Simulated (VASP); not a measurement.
## SnPt3: single point with PBE

Crystal: SnPt3.

```
CELL_PARAMETERS angstrom
4.06096 0.00000 0.00000
0.00000 4.06096 0.00000
0.00000 0.00000 4.06096
ATOMIC_POSITIONS crystal
Sn 0.00000 0.00000 0.00000
Pt 0.50000 0.50000 0.00000
Pt 0.50000 0.00000 0.50000
Pt 0.00000 0.50000 0.50000
```

The cell comes from a database or a generator and needn't be the stable form of this composition.

* Program: VASP 6.6.1
* Task: single point
* Functional: PBE
* Potentials or basis: VASP PAW PBE potentials, release 64 (Sn_d, Pt)
* Cutoff: 520 eV
* k mesh: 4 × 4 × 4
* Occupations: gaussian, width 0.1 eV
* Spin: no spin polarisation

```
Pressure               : -0.2 GPa
Band gap on the k mesh : none (metal or under the smearing width)
```

Levels at points of the mesh, in eV from the Fermi level:
| k point | band 19 | band 20 | band 21 | band 22 | band 23 | band 24 | band 25 | band 26 |
| --- | --- | --- | --- | --- | --- | --- | --- | --- |
| (0.00, 0.00, 0.00) | -1.25 | -1.25 | -0.56 | -0.03 | -0.03 | -0.03 | 2.48 | 5.79 |
| (0.50, 0.00, 0.00) | -2.46 | -2.35 | -1.22 | -0.03 | 1.56 | 3.66 | 3.66 | 5.11 |
| (0.50, 0.50, 0.00) | -2.61 | -2.11 | -1.92 | -1.63 | 0.71 | 0.71 | 4.83 | 6.28 |
| (0.50, 0.50, 0.50) | -2.12 | -2.12 | -0.70 | -0.46 | -0.46 | -0.46 | 0.59 | 3.28 |

Wall time 18 s on 1 thread of Intel(R) Xeon(R) Platinum 8488C (Sapphire Rapids), with other jobs on the host, peak memory 0.17 GiB.

Caveat: the k mesh is coarse (spacing up to 0.39 Å⁻¹), so the values aren't converged. Spin-orbit coupling is left out, which matters for the levels of Pt.
